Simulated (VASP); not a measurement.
# ZnNi (P4/mmm) in VASP: notebook, part 2 of 2

VASP 6.6.1.

**3. Single point, r2SCAN**

The input, POSCAR:

```
ZnNi
1.0
    2.5235467039      0.0000000000      0.0000000000
    0.0000000000      2.5235467039      0.0000000000
    0.0000000000      0.0000000000      3.8283188986
Zn Ni
1 1
Direct
    0.5000000000      0.5000000000      0.5000000000
    0.0000000000      0.0000000000      0.0000000000
```

The input, INCAR.step1:

```
SYSTEM = ZnNi
ALGO     = Normal         ! electronic algorithm
EDIFF    = 1E-4           ! SCF threshold, eV
ENCUT    = 520            ! plane-wave cutoff, eV
GGA      = PE             ! functional
ISMEAR   = 0              ! smearing method
LASPH    = .TRUE.         ! aspherical terms in the spheres
LCHARG   = .FALSE.        ! write CHGCAR
LREAL    = .FALSE.        ! projectors in reciprocal space
LWAVE    = .TRUE.         ! write WAVECAR
NBANDS   = 18             ! bands
NELM     = 80             ! most SCF steps
PREC     = Accurate       ! precision mode
SIGMA    = 0.15           ! smearing width, eV
```

The input, INCAR.step2:

```
SYSTEM = ZnNi
ALGO     = Normal         ! electronic algorithm
EDIFF    = 1E-7           ! SCF threshold, eV
ENCUT    = 520            ! plane-wave cutoff, eV
ISIF     = 2              ! what is computed and relaxed
ISMEAR   = 0              ! smearing method
ISTART   = 1            
LASPH    = .TRUE.         ! aspherical terms in the spheres
LCHARG   = .FALSE.        ! write CHGCAR
LMIXTAU  = .TRUE.       
LREAL    = .FALSE.        ! projectors in reciprocal space
LWAVE    = .FALSE.        ! write WAVECAR
METAGGA  = R2SCAN         ! meta-GGA
NBANDS   = 18             ! bands
NELM     = 80             ! most SCF steps
PREC     = Accurate       ! precision mode
SIGMA    = 0.15           ! smearing width, eV
```

The input, KPOINTS:

```
k-points
0
G
  20 20 16
  0 0 0
```

Potentials or basis: VASP PAW PBE potentials, release 64 (Zn, Ni).

The run is started by

```sh
> cat potpaw_PBE.64/Zn/POTCAR potpaw_PBE.64/Ni/POTCAR > POTCAR
> cp INCAR.step1 INCAR
> mpirun -np 1 vasp_std > vasp.out
> cp INCAR.step2 INCAR
> mpirun -np 1 vasp_std > vasp.out
```

OUTCAR:

```text
SYSTEM = ZnNi
   EDIFF = 1E-7
   ENCUT = 520
   ISIF = 2
   ISMEAR = 0
   ISTART = 1
   LASPH = .TRUE.
   LREAL = .FALSE.
   METAGGA = R2SCAN
   NELM = 80
   PREC = Accurate

 ion  position               nearest neighbor table
   1  0.500  0.500  0.500-   2 2.62   2 2.62   2 2.62   2 2.62   2 2.62   2 2.62   2 2.62   2 2.62

   2  0.000  0.000  0.000-   1 2.62   1 2.62   1 2.62   1 2.62   1 2.62   1 2.62   1 2.62   1 2.62

  LATTYP: Found a simple tetragonal cell.
 ALAT       =     2.5235467039
 C/A-ratio  =     1.5170390517

  Lattice vectors:

 A1 = (   2.5235467039,   0.0000000000,   0.0000000000)
 A2 = (   0.0000000000,   2.5235467039,   0.0000000000)
 A3 = (   0.0000000000,   0.0000000000,   3.8283188986)

Analysis of symmetry for initial positions (statically):
=====================================================================
 Subroutine PRICEL returns:
 Original cell was already a primitive cell.

 Routine SETGRP: Setting up the symmetry group for a
 simple tetragonal supercell.

 Subroutine GETGRP returns: Found 16 space group operations
 (whereof 16 operations were pure point group operations)
 out of a pool of 16 trial point group operations.

The static configuration has the point symmetry D_4h.

Analysis of symmetry for dynamics (positions and initial velocities):
=====================================================================
 Subroutine PRICEL returns:
 Original cell was already a primitive cell.

 Routine SETGRP: Setting up the symmetry group for a
 simple tetragonal supercell.

 Subroutine GETGRP returns: Found 16 space group operations
 (whereof 16 operations were pure point group operations)
 out of a pool of 16 trial point group operations.

The dynamic configuration has the point symmetry D_4h.

 Subroutine INISYM returns: Found 16 space group operations
 (whereof 16 operations are pure point group operations),
 and found     1 'primitive' translations

----------------------------------------------------------------------------------------

                                     Primitive cell

  volume of cell :      24.3798

  direct lattice vectors                    reciprocal lattice vectors
     2.523546704  0.000000000  0.000000000     0.396267681  0.000000000  0.000000000
     0.000000000  2.523546704  0.000000000     0.000000000  0.396267681  0.000000000
     0.000000000  0.000000000  3.828318899     0.000000000  0.000000000  0.261211259

  length of vectors
     2.523546704  2.523546704  3.828318899     0.396267681  0.396267681  0.261211259

  position of ions in fractional coordinates (direct lattice)
     0.500000000  0.500000000  0.500000000
     0.000000000  0.000000000  0.000000000

  ion indices of the primitive-cell ions
   primitive index   ion index
                 1           1
                 2           2

----------------------------------------------------------------------------------------

 KPOINTS: k-points

Automatic generation of k-mesh.
 Grid dimensions read from file:
 generate k-points for:   20   20   16

 Generating k-lattice:

  Cartesian coordinates                     Fractional coordinates (reciprocal lattice)
     0.019813384  0.000000000  0.000000000     0.050000000  0.000000000  0.000000000
     0.000000000  0.019813384  0.000000000     0.000000000  0.050000000  0.000000000
     0.000000000  0.000000000  0.016325704     0.000000000  0.000000000  0.062500000

  Length of vectors
     0.019813384  0.019813384  0.016325704

  Shift w.r.t. Gamma in fractional coordinates (k-lattice)
     0.000000000  0.000000000  0.000000000

 Subroutine IBZKPT returns following result:
 ===========================================

 Found    594 irreducible k-points:

 Following reciprocal coordinates:
            Coordinates               Weight
  0.000000  0.000000  0.000000      1.000000
  0.050000  0.000000  0.000000      4.000000
  0.100000  0.000000  0.000000      4.000000
  0.150000  0.000000  0.000000      4.000000
  0.200000  0.000000  0.000000      4.000000
  0.250000  0.000000  0.000000      4.000000
[... 16 lines left out ...]
  0.150000  0.100000  0.000000      8.000000
  0.200000  0.100000  0.000000      8.000000
 [... further k-points ...]
   k-points           NKPTS =    594   k-points in BZ     NKDIM =    594   number of bands    NBANDS=     18
   number of dos      NEDOS =    301   number of ions     NIONS =      2
   total plane-waves  NPLWV =  11200
   dimension x,y,z NGX =    20 NGY =   20 NGZ =   28
   dimension x,y,z NGXF=    40 NGYF=   40 NGZF=   56
   ions per type =               1   1
   NGX,Y,Z   is equivalent  to a cutoff of  13.18, 13.18, 12.16 a.u.
   NGXF,Y,Z  is equivalent  to a cutoff of  26.35, 26.35, 24.32 a.u.
 SYSTEM =  ZnNi
   PREC   = accura    normal or accurate (medium, high low for compatibility)
   ISTART =      1    job   : 0-new  1-cont  2-samecut
   ICHARG =      0    charge: 1-file 2-atom 10-const
   ISPIN  =      1    spin polarized calculation?
   LNONCOLLINEAR =      F non collinear calculations
   LSORBIT =      F    spin-orbit coupling
   LASPH  =      T    aspherical Exc in radial PAW
   ENCUT  =  520.0 eV  38.22 Ry    6.18 a.u.   4.69  4.69  7.12*2*pi/ulx,y,z
   NELM   =     80;   NELMIN=  2; NELMDL=  0     # of ELM steps
   EDIFF  = 0.1E-06   stopping-criterion for ELM
   LREAL  =      F    real-space projection
   EDIFFG = 0.1E-05   stopping-criterion for IOM
   NSW    =      0    number of steps for IOM
   IBRION =     -1    ionic relax: 0-MD 1-quasi-New 2-CG
   NFREE  =      0    steps in history (QN), initial steepest desc. (CG)
   ISIF   =      2    stress and relaxation
   ISYM   =      2    0-nonsym 1-usesym 2-fastsym
   POTIM  = 0.5000    time-step for ionic-motion
   TEBEG  =    0.0;   TEEND  =   0.0 temperature during run
   PSTRESS=    0.0 pullay stress
   NELECT =      22.0000    total number of electrons
   NUPDOWN=      -1.0000    fix difference up-down
   EMIN   =  10.00;   EMAX   =-10.00  energy-range for DOS
   EFERMI =   0.00;   METHOD = LEGACY
   ISMEAR =     0;   SIGMA  =   0.15  broadening in eV -4-tet -1-fermi 0-gaus
   EFERMI_NEDOS =   21; number of points for ismear=-14 and -15
   IALGO  =     38    algorithm
   IMIX   =      4    mixing-type and parameters
     AMIX     =   0.40;   BMIX     =  1.00
     AMIX_MAG =   1.60;   BMIX_MAG =  1.00
  volume/ion in A,a.u.               =      12.19        82.26
  Fermi-wavevector in a.u.,A,eV,Ry     =   1.581996  2.989539 34.051467  2.502712
  Thomas-Fermi vector in A             =   2.681987
   LORBIT       =      0    0 simple, 1 ext, 2 COOP (PROOUT), +10 PAW based schemes
   METAGGA = R2SCAN    functional components
   LHFCALC =     F    Hartree Fock is set to
   AEXX    =    0.0000 exact exchange contribution
   IVDW    =     0    specifies the selected vdW correction
   LEPSILON=     F    determine dielectric tensor
   LRPA    =     F    only Hartree local field effects (RPA)
 non-spin polarized calculation
 Gauss-broadening in eV      SIGMA  =   0.15
  energy-cutoff  :      520.00
  volume of cell :       24.38
 maximum number of plane-waves:       675
 NGX is ok and might be reduce to    20
   NGX =  9   NGY =  9   NGZ = 15

 number of electron      22.0000015 magnetization

 Free energy of the ion-electron system (eV)
  ---------------------------------------------------
  ext. energy  EPLUGINS =         0.00000000
  ---------------------------------------------------
  free energy    TOTEN  =       -21.18251430 eV

  energy without entropy =      -21.17195394  energy(sigma->0) =      -21.17723412

 E-fermi :   5.7352     XC(G=0): -13.8060

 val. band max:        5.7268940155   @ k =   0.3500   0.1000   0.3750
 cond. band min:       5.7451894207   @ k =   0.5000   0.1000   0.3750
 fundamental gap:      0.0182954052
 Fermi energy:         5.7351586935

 k-point     1 :       0.0000    0.0000    0.0000
  band No.  band energies     occupation
      1      -4.6990      2.00000
      2      -2.5658      2.00000
      3      -2.2830      2.00000
      4      -1.3346      2.00000
      5      -1.3346      2.00000
      6      -1.1192      2.00000
[... 10 lines left out ...]
     17      26.5605      0.00000
     18      28.7217      0.00000
[... 463 lines left out ...]
 k-point    24 :       0.2000    0.1000    0.0000
  band No.  band energies     occupation
      1      -3.4517      2.00000
      2      -2.2785      2.00000
      3      -2.0124      2.00000
      4      -1.6222      2.00000
      5      -1.3846      2.00000
      6      -1.3021      2.00000
[... 10 lines left out ...]
     17      24.6695      0.00000
     18      28.0111      0.00000

 [... further k-points ...]

------------------------ aborting loop because EDIFF is reached ----------------------------------------

  FORCE on cell =-STRESS in cart. coord.  units (eV):
  Direction    XX          YY          ZZ          XY          YZ          ZX
  --------------------------------------------------------------------------------------
  -------------------------------------------------------------------------------------
  Total       -0.1115621     -0.1115621     -2.4451095      0.0000000      0.0000000      0.0000000
  in kB       -7.3315608     -7.3315608   -160.6860171      0.0000000      0.0000000      0.0000000
  external PRESSURE =     -58.4497129 kB  Pullay stress =       0.0000000 kB

 VOLUME and BASIS-vectors are now :
 -----------------------------------------------------------------------------
  energy-cutoff  :      520.00
  volume of cell :       24.38
      direct lattice vectors                 reciprocal lattice vectors
     2.523546704  0.000000000  0.000000000     0.396267681  0.000000000  0.000000000
     0.000000000  2.523546704  0.000000000     0.000000000  0.396267681  0.000000000
     0.000000000  0.000000000  3.828318899     0.000000000  0.000000000  0.261211259

 POSITION                                       TOTAL-FORCE (eV/Angst)
 -----------------------------------------------------------------------------------
      1.26177      1.26177      1.91416         0.000000      0.000000      0.000000
      0.00000      0.00000      0.00000         0.000000      0.000000      0.000000
 -----------------------------------------------------------------------------------
    total drift:                               -0.000000      0.000000      0.000000

  FREE ENERGIE OF THE ION-ELECTRON SYSTEM (eV)
  ---------------------------------------------------
  free  energy   TOTEN  =       -21.1825142970 eV

  energy  without entropy=      -21.1719539376  energy(sigma->0) =      -21.17723412
```

It took 7.5 min on 1 thread of AMD EPYC 9R45 (Zen 5), shared host; peak memory 0.33 GiB.

Results:

```
Free energy            : -21.1825 eV
Pressure               : -5.8 GPa
Band gap on the k mesh : zero (bands 11 and 12 overlap by 5.84 eV)
```

Stress tensor (GPa, compression positive):
```
 -0.73   0.00   0.00
  0.00  -0.73   0.00
  0.00   0.00 -16.07
```

Levels at points of the mesh, in eV from the Fermi level:
| k point | band 7 | band 8 | band 9 | band 10 | band 11 | band 12 | band 13 | band 14 | band 15 | band 16 |
| --- | --- | --- | --- | --- | --- | --- | --- | --- | --- | --- |
| (0.00, 0.00, 0.00) | -2.58 | -2.48 | -0.67 | -0.67 | -0.26 | -0.18 | 5.33 | 13.78 | 13.78 | 17.65 |
| (0.50, 0.00, 0.00) | -3.05 | -2.75 | -2.20 | -1.03 | -0.63 | 1.05 | 8.26 | 8.65 | 8.80 | 10.44 |
| (0.50, 0.50, 0.00) | -1.55 | -1.55 | -1.03 | 0.40 | 1.18 | 1.18 | 6.56 | 7.19 | 11.40 | 12.39 |
| (0.00, 0.00, 0.50) | -6.78 | -2.53 | -1.73 | -0.84 | -0.84 | -0.26 | 15.62 | 16.44 | 16.57 | 16.57 |
| (0.50, 0.00, 0.50) | -2.37 | -2.36 | -1.13 | -0.96 | -0.83 | -0.60 | 2.57 | 4.01 | 19.20 | 20.17 |
| (0.50, 0.50, 0.50) | -2.66 | -2.66 | -0.88 | 0.40 | 5.16 | 5.16 | 6.17 | 6.17 | 6.77 | 7.08 |

Caveat: the stress differs along the axes, from -16 to -1 GPa; the PAW data sets were made with another functional, which shifts forces and pressure a little. Spin polarisation is off, so any magnetic state and its effect on volume and gap are missing.
